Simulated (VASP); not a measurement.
# Zn3P (P4mm) in VASP: further runs

Zn3P is run at these levels: PBEsol; tasks: single point.

All numbers are computed with VASP 6.6.1; they aren't measurements. Logs are shortened: lines on timing, memory, paths and dates and some standing lists are left out, and cuts for length are marked.

### 1 The cell of the first run

The structure is tetragonal, space group P4mm (No. 99). The conventional cell has a = 3.888 Å, b = 3.888 Å, c = 3.888 Å, α = 90.00°, β = 90.00°, γ = 90.00°. Zn (site symmetry 2mm) has 4 P at 2.59 to 2.91 Å and 8 Zn at 2.75 Å within 3.4 Å. Within 3.6 Å of Zn (site symmetry 4mm) lie 8 Zn at 2.75 Å and 4 P at 2.76 Å. Within 3.4 Å of P (site symmetry 4mm) lie 12 Zn at 2.59 to 2.91 Å.

### 2 Single point, PBEsol (all P atoms moved +0.225 Å, as atom 4 along Cartesian [0 0 1])

INCAR reads:

```
SYSTEM = Zn3P
  PREC = Accurate
  ENCUT = 520
  EDIFF = 1E-7
  ISMEAR = 0
  SIGMA = 0.15
  LREAL = .FALSE.
  LASPH = .TRUE.
  NELM = 100
  ALGO = Normal
  ISIF = 2
  LWAVE = .FALSE.
  LCHARG = .FALSE.
  GGA = PS
  NBANDS = 28
```

KPOINTS reads:

```
Automatic mesh
0
G
  12 12 12
  0 0 0
```

POSCAR reads:

```
Zn3P
1.0
    3.8878919138      0.0000000000      0.0000000000
    0.0000000000      3.8878919138      0.0000000000
    0.0000000000      0.0000000000      3.8878919138
Zn P
3 1
Direct
    0.0000000000      0.5000000000      0.5000000000
    0.5000000000      0.0000000000      0.5000000000
    0.5000000000      0.5000000000      0.0000000000
    0.0000000000      0.0000000000      0.0578719792
```

Potentials or basis: VASP PAW PBE potentials, release 64 (Zn, P).

Started as:

```
$ cat potpaw_PBE.64/Zn/POTCAR potpaw_PBE.64/P/POTCAR > POTCAR
$ mpirun -np 1 vasp_std > vasp.out
```

OUTCAR:

```text
SYSTEM = Zn3P
   PREC = Accurate
   ENCUT = 520
   EDIFF = 1E-7
   ISMEAR = 0
   LREAL = .FALSE.
   LASPH = .TRUE.
   NELM = 100
   ISIF = 2
   GGA = PS

 ion  position               nearest neighbor table
   1  0.000  0.500  0.500-   4 2.59   4 2.59   2 2.75   3 2.75   2 2.75   3 2.75   2 2.75   3 2.75
                             3 2.75   2 2.75   4 2.91   4 2.91
   2  0.500  0.000  0.500-   4 2.59   4 2.59   1 2.75   3 2.75   1 2.75   3 2.75   3 2.75   1 2.75
                             3 2.75   1 2.75   4 2.91   4 2.91
   3  0.500  0.500  0.000-   1 2.75   2 2.75   1 2.75   2 2.75   2 2.75   2 2.75   1 2.75   1 2.75
                             4 2.76   4 2.76   4 2.76   4 2.76
   4  0.000  0.000  0.058-   1 2.59   2 2.59   1 2.59   2 2.59   3 2.76   3 2.76   3 2.76   3 2.76
                             1 2.91   2 2.91   2 2.91   1 2.91

  LATTYP: Found a simple cubic cell.
 ALAT       =     3.8878919138

  Lattice vectors:

 A1 = (   3.8878919138,   0.0000000000,   0.0000000000)
 A2 = (   0.0000000000,   3.8878919138,   0.0000000000)
 A3 = (   0.0000000000,   0.0000000000,   3.8878919138)

Analysis of symmetry for initial positions (statically):
=====================================================================
 Subroutine PRICEL returns:
 Original cell was already a primitive cell.

 Routine SETGRP: Setting up the symmetry group for a
 simple cubic supercell.

 Subroutine GETGRP returns: Found  8 space group operations
 (whereof  8 operations were pure point group operations)
 out of a pool of 48 trial point group operations.

The static configuration has the point symmetry C_4v.

Analysis of symmetry for dynamics (positions and initial velocities):
=====================================================================
 Subroutine PRICEL returns:
 Original cell was already a primitive cell.

 Routine SETGRP: Setting up the symmetry group for a
 simple cubic supercell.

 Subroutine GETGRP returns: Found  8 space group operations
 (whereof  8 operations were pure point group operations)
 out of a pool of 48 trial point group operations.

The dynamic configuration has the point symmetry C_4v.

 Subroutine INISYM returns: Found  8 space group operations
 (whereof  8 operations are pure point group operations),
 and found     1 'primitive' translations

----------------------------------------------------------------------------------------

                                     Primitive cell

  volume of cell :      58.7682

  direct lattice vectors                    reciprocal lattice vectors
     3.887891914  0.000000000  0.000000000     0.257208796  0.000000000  0.000000000
     0.000000000  3.887891914  0.000000000     0.000000000  0.257208796  0.000000000
     0.000000000  0.000000000  3.887891914     0.000000000  0.000000000  0.257208796

  length of vectors
     3.887891914  3.887891914  3.887891914     0.257208796  0.257208796  0.257208796

  position of ions in fractional coordinates (direct lattice)
     0.000000000  0.500000000  0.500000000
     0.500000000  0.000000000  0.500000000
     0.500000000  0.500000000  0.000000000
     0.000000000  0.000000000  0.057871979

  ion indices of the primitive-cell ions
   primitive index   ion index
                 1           1
                 2           2
                 3           3
                 4           4

----------------------------------------------------------------------------------------

 KPOINTS: Automatic mesh

Automatic generation of k-mesh.
 Grid dimensions read from file:
 generate k-points for:   12   12   12

 Generating k-lattice:

  Cartesian coordinates                     Fractional coordinates (reciprocal lattice)
     0.021434066  0.000000000  0.000000000     0.083333333  0.000000000  0.000000000
     0.000000000  0.021434066  0.000000000     0.000000000  0.083333333  0.000000000
     0.000000000  0.000000000  0.021434066     0.000000000  0.000000000  0.083333333

  Length of vectors
     0.021434066  0.021434066  0.021434066

  Shift w.r.t. Gamma in fractional coordinates (k-lattice)
     0.000000000  0.000000000  0.000000000

 Subroutine IBZKPT returns following result:
 ===========================================

 Found    196 irreducible k-points:

 Following reciprocal coordinates:
            Coordinates               Weight
  0.000000  0.000000  0.000000      1.000000
  0.083333  0.000000  0.000000      4.000000
  0.000000  0.000000  0.083333      2.000000
  0.166667  0.000000  0.000000      4.000000
  0.000000  0.000000  0.166667      2.000000
  0.250000  0.000000  0.000000      4.000000
[... 16 lines left out ...]
  0.000000  0.333333  0.083333      8.000000
  0.083333  0.000000  0.333333      8.000000
 [... further k-points ...]
   k-points           NKPTS =    196   k-points in BZ     NKDIM =    196   number of bands    NBANDS=     28
   number of dos      NEDOS =    301   number of ions     NIONS =      4
   total plane-waves  NPLWV =  27000
   dimension x,y,z NGX =    30 NGY =   30 NGZ =   30
   dimension x,y,z NGXF=    60 NGYF=   60 NGZF=   60
   ions per type =               3   1
   NGX,Y,Z   is equivalent  to a cutoff of  12.83, 12.83, 12.83 a.u.
   NGXF,Y,Z  is equivalent  to a cutoff of  25.66, 25.66, 25.66 a.u.
 SYSTEM =  Zn3P
   PREC   = accura    normal or accurate (medium, high low for compatibility)
   ISTART =      0    job   : 0-new  1-cont  2-samecut
   ICHARG =      2    charge: 1-file 2-atom 10-const
   ISPIN  =      1    spin polarized calculation?
   LNONCOLLINEAR =      F non collinear calculations
   LSORBIT =      F    spin-orbit coupling
   LASPH  =      T    aspherical Exc in radial PAW
   ENCUT  =  520.0 eV  38.22 Ry    6.18 a.u.   7.23  7.23  7.23*2*pi/ulx,y,z
   NELM   =    100;   NELMIN=  2; NELMDL= -5     # of ELM steps
   EDIFF  = 0.1E-06   stopping-criterion for ELM
   LREAL  =      F    real-space projection
   EDIFFG = 0.1E-05   stopping-criterion for IOM
   NSW    =      0    number of steps for IOM
   IBRION =     -1    ionic relax: 0-MD 1-quasi-New 2-CG
   NFREE  =      0    steps in history (QN), initial steepest desc. (CG)
   ISIF   =      2    stress and relaxation
   ISYM   =      2    0-nonsym 1-usesym 2-fastsym
   POTIM  = 0.5000    time-step for ionic-motion
   TEBEG  =    0.0;   TEEND  =   0.0 temperature during run
   PSTRESS=    0.0 pullay stress
   NELECT =      41.0000    total number of electrons
   NUPDOWN=      -1.0000    fix difference up-down
   EMIN   =  10.00;   EMAX   =-10.00  energy-range for DOS
   EFERMI =   0.00;   METHOD = LEGACY
   ISMEAR =     0;   SIGMA  =   0.15  broadening in eV -4-tet -1-fermi 0-gaus
   EFERMI_NEDOS =   21; number of points for ismear=-14 and -15
   IALGO  =     38    algorithm
   IMIX   =      4    mixing-type and parameters
     AMIX     =   0.40;   BMIX     =  1.00
     AMIX_MAG =   1.60;   BMIX_MAG =  1.00
  volume/ion in A,a.u.               =      14.69        99.15
  Fermi-wavevector in a.u.,A,eV,Ry     =   1.451962  2.743810 28.683718  2.108194
  Thomas-Fermi vector in A             =   2.569399
   LORBIT       =      0    0 simple, 1 ext, 2 COOP (PROOUT), +10 PAW based schemes
   GGA     = PS    functional components
   LHFCALC =     F    Hartree Fock is set to
   AEXX    =    0.0000 exact exchange contribution
   IVDW    =     0    specifies the selected vdW correction
   LEPSILON=     F    determine dielectric tensor
   LRPA    =     F    only Hartree local field effects (RPA)
 non-spin polarized calculation
 Gauss-broadening in eV      SIGMA  =   0.15
  energy-cutoff  :      520.00
  volume of cell :       58.77
 maximum number of plane-waves:      1622
 NGX is ok and might be reduce to    30
   NGX = 15   NGY = 15   NGZ = 15

 number of electron      40.9999893 magnetization

 Free energy of the ion-electron system (eV)
  ---------------------------------------------------
  ext. energy  EPLUGINS =         0.00000000
  ---------------------------------------------------
  free energy    TOTEN  =        -9.87236861 eV

  energy without entropy =       -9.86052030  energy(sigma->0) =       -9.86644445

 E-fermi :   4.9819     XC(G=0): -11.7725

 val. band max:        4.9749862981   @ k =   0.1667   0.1667   0.1667
 cond. band min:       4.9994806313   @ k =   0.1667   0.4167   0.3333
 fundamental gap:      0.0244943331
 Fermi energy:         4.9819287452

 k-point     1 :       0.0000    0.0000    0.0000
  band No.  band energies     occupation
      1      -8.3075      2.00000
      2      -3.7960      2.00000
      3      -3.3353      2.00000
      4      -3.3353      2.00000
      5      -3.3307      2.00000
      6      -3.2835      2.00000
[... 20 lines left out ...]
     27      12.7566      0.00000
     28      13.0829      0.00000

 k-point     2 :       0.0833    0.0000    0.0000
  band No.  band energies     occupation
      1      -8.2517      2.00000
      2      -3.7781      2.00000
      3      -3.3328      2.00000
      4      -3.3318      2.00000
      5      -3.3176      2.00000
      6      -3.2668      2.00000
[... 20 lines left out ...]
     27      12.3494      0.00000
     28      12.6560      0.00000

 k-point     3 :       0.0000    0.0000    0.0833
  band No.  band energies     occupation
      1      -8.2526      2.00000
      2      -3.7769      2.00000
      3      -3.3262      2.00000
      4      -3.3262      2.00000
      5      -3.3244      2.00000
      6      -3.2908      2.00000
[... 20 lines left out ...]
     27      12.3565      0.00000
     28      12.5327      0.00000

 k-point     4 :       0.1667    0.0000    0.0000
  band No.  band energies     occupation
      1      -8.0881      2.00000
      2      -3.7325      2.00000
      3      -3.3354      2.00000
      4      -3.3147      2.00000
      5      -3.2872      2.00000
      6      -3.2431      2.00000
[... 578 lines left out ...]
     27      11.8909      0.00000
     28      12.2185      0.00000

 k-point    23 :       0.0000    0.3333    0.0833
  band No.  band energies     occupation
      1      -7.4688      2.00000
      2      -3.8150      2.00000
      3      -3.3721      2.00000
      4      -3.2557      2.00000
      5      -3.1735      2.00000
      6      -3.1680      2.00000
[... 20 lines left out ...]
     27      11.8260      0.00000
     28      12.3108      0.00000

 k-point    24 :       0.0833    0.0000    0.3333
  band No.  band energies     occupation
      1      -7.4866      2.00000
      2      -3.7691      2.00000
      3      -3.3961      2.00000
      4      -3.2601      2.00000
      5      -3.2139      2.00000
      6      -3.1902      2.00000
[... 20 lines left out ...]
     27      11.7673      0.00000
     28      12.1596      0.00000

 [... further k-points ...]
[... 5 lines left out ...]
  --------------------------------------------------------------------------------------
  -------------------------------------------------------------------------------------
  Total        0.2351098      0.2351098      0.7263699      0.0000000      0.0000000      0.0000000
  in kB        6.4097156      6.4097156     19.8027659      0.0000000      0.0000000      0.0000000
  external PRESSURE =      10.8740657 kB  Pullay stress =       0.0000000 kB

 VOLUME and BASIS-vectors are now :
 -----------------------------------------------------------------------------
  energy-cutoff  :      520.00
  volume of cell :       58.77
      direct lattice vectors                 reciprocal lattice vectors
     3.887891914  0.000000000  0.000000000     0.257208796  0.000000000  0.000000000
     0.000000000  3.887891914  0.000000000     0.000000000  0.257208796  0.000000000
     0.000000000  0.000000000  3.887891914     0.000000000  0.000000000  0.257208796

 POSITION                                       TOTAL-FORCE (eV/Angst)
 -----------------------------------------------------------------------------------
      0.00000      1.94395      1.94395        -0.000000     -0.000000      0.228406
      1.94395      0.00000      1.94395         0.000000     -0.000000      0.228406
      1.94395      1.94395      0.00000        -0.000000      0.000000     -0.386299
      0.00000      0.00000      0.22500        -0.000000     -0.000000     -0.070513
 -----------------------------------------------------------------------------------
    total drift:                                0.000000      0.000000      0.000020

  FREE ENERGIE OF THE ION-ELECTRON SYSTEM (eV)
  ---------------------------------------------------
  free  energy   TOTEN  =        -9.8723686078 eV

  energy  without entropy=       -9.8605202974  energy(sigma->0) =       -9.86644445
```

Wall time 3.9 min (1 thread of AMD EPYC 9R14 (Zen 4), shared host); peak memory 0.33 GiB.

What came out:

```yaml
Free_energy: -9.8724 eV
Pressure: 1.1 GPa
Largest_force: 0.386 eV/Å
```

Forces on the atoms (eV/Å):
```
Zn   0.000  0.000  0.228
Zn   0.000  0.000  0.228
Zn   0.000  0.000 -0.386
P    0.000  0.000 -0.071
```

Caveat: the cell differs from its parent crystal (all P atoms moved +0.225 Å, as atom 4 along Cartesian [0 0 1]); the PAW data sets were made with another functional, which shifts forces and pressure a little.

(Part 1 of 2 ends here.)
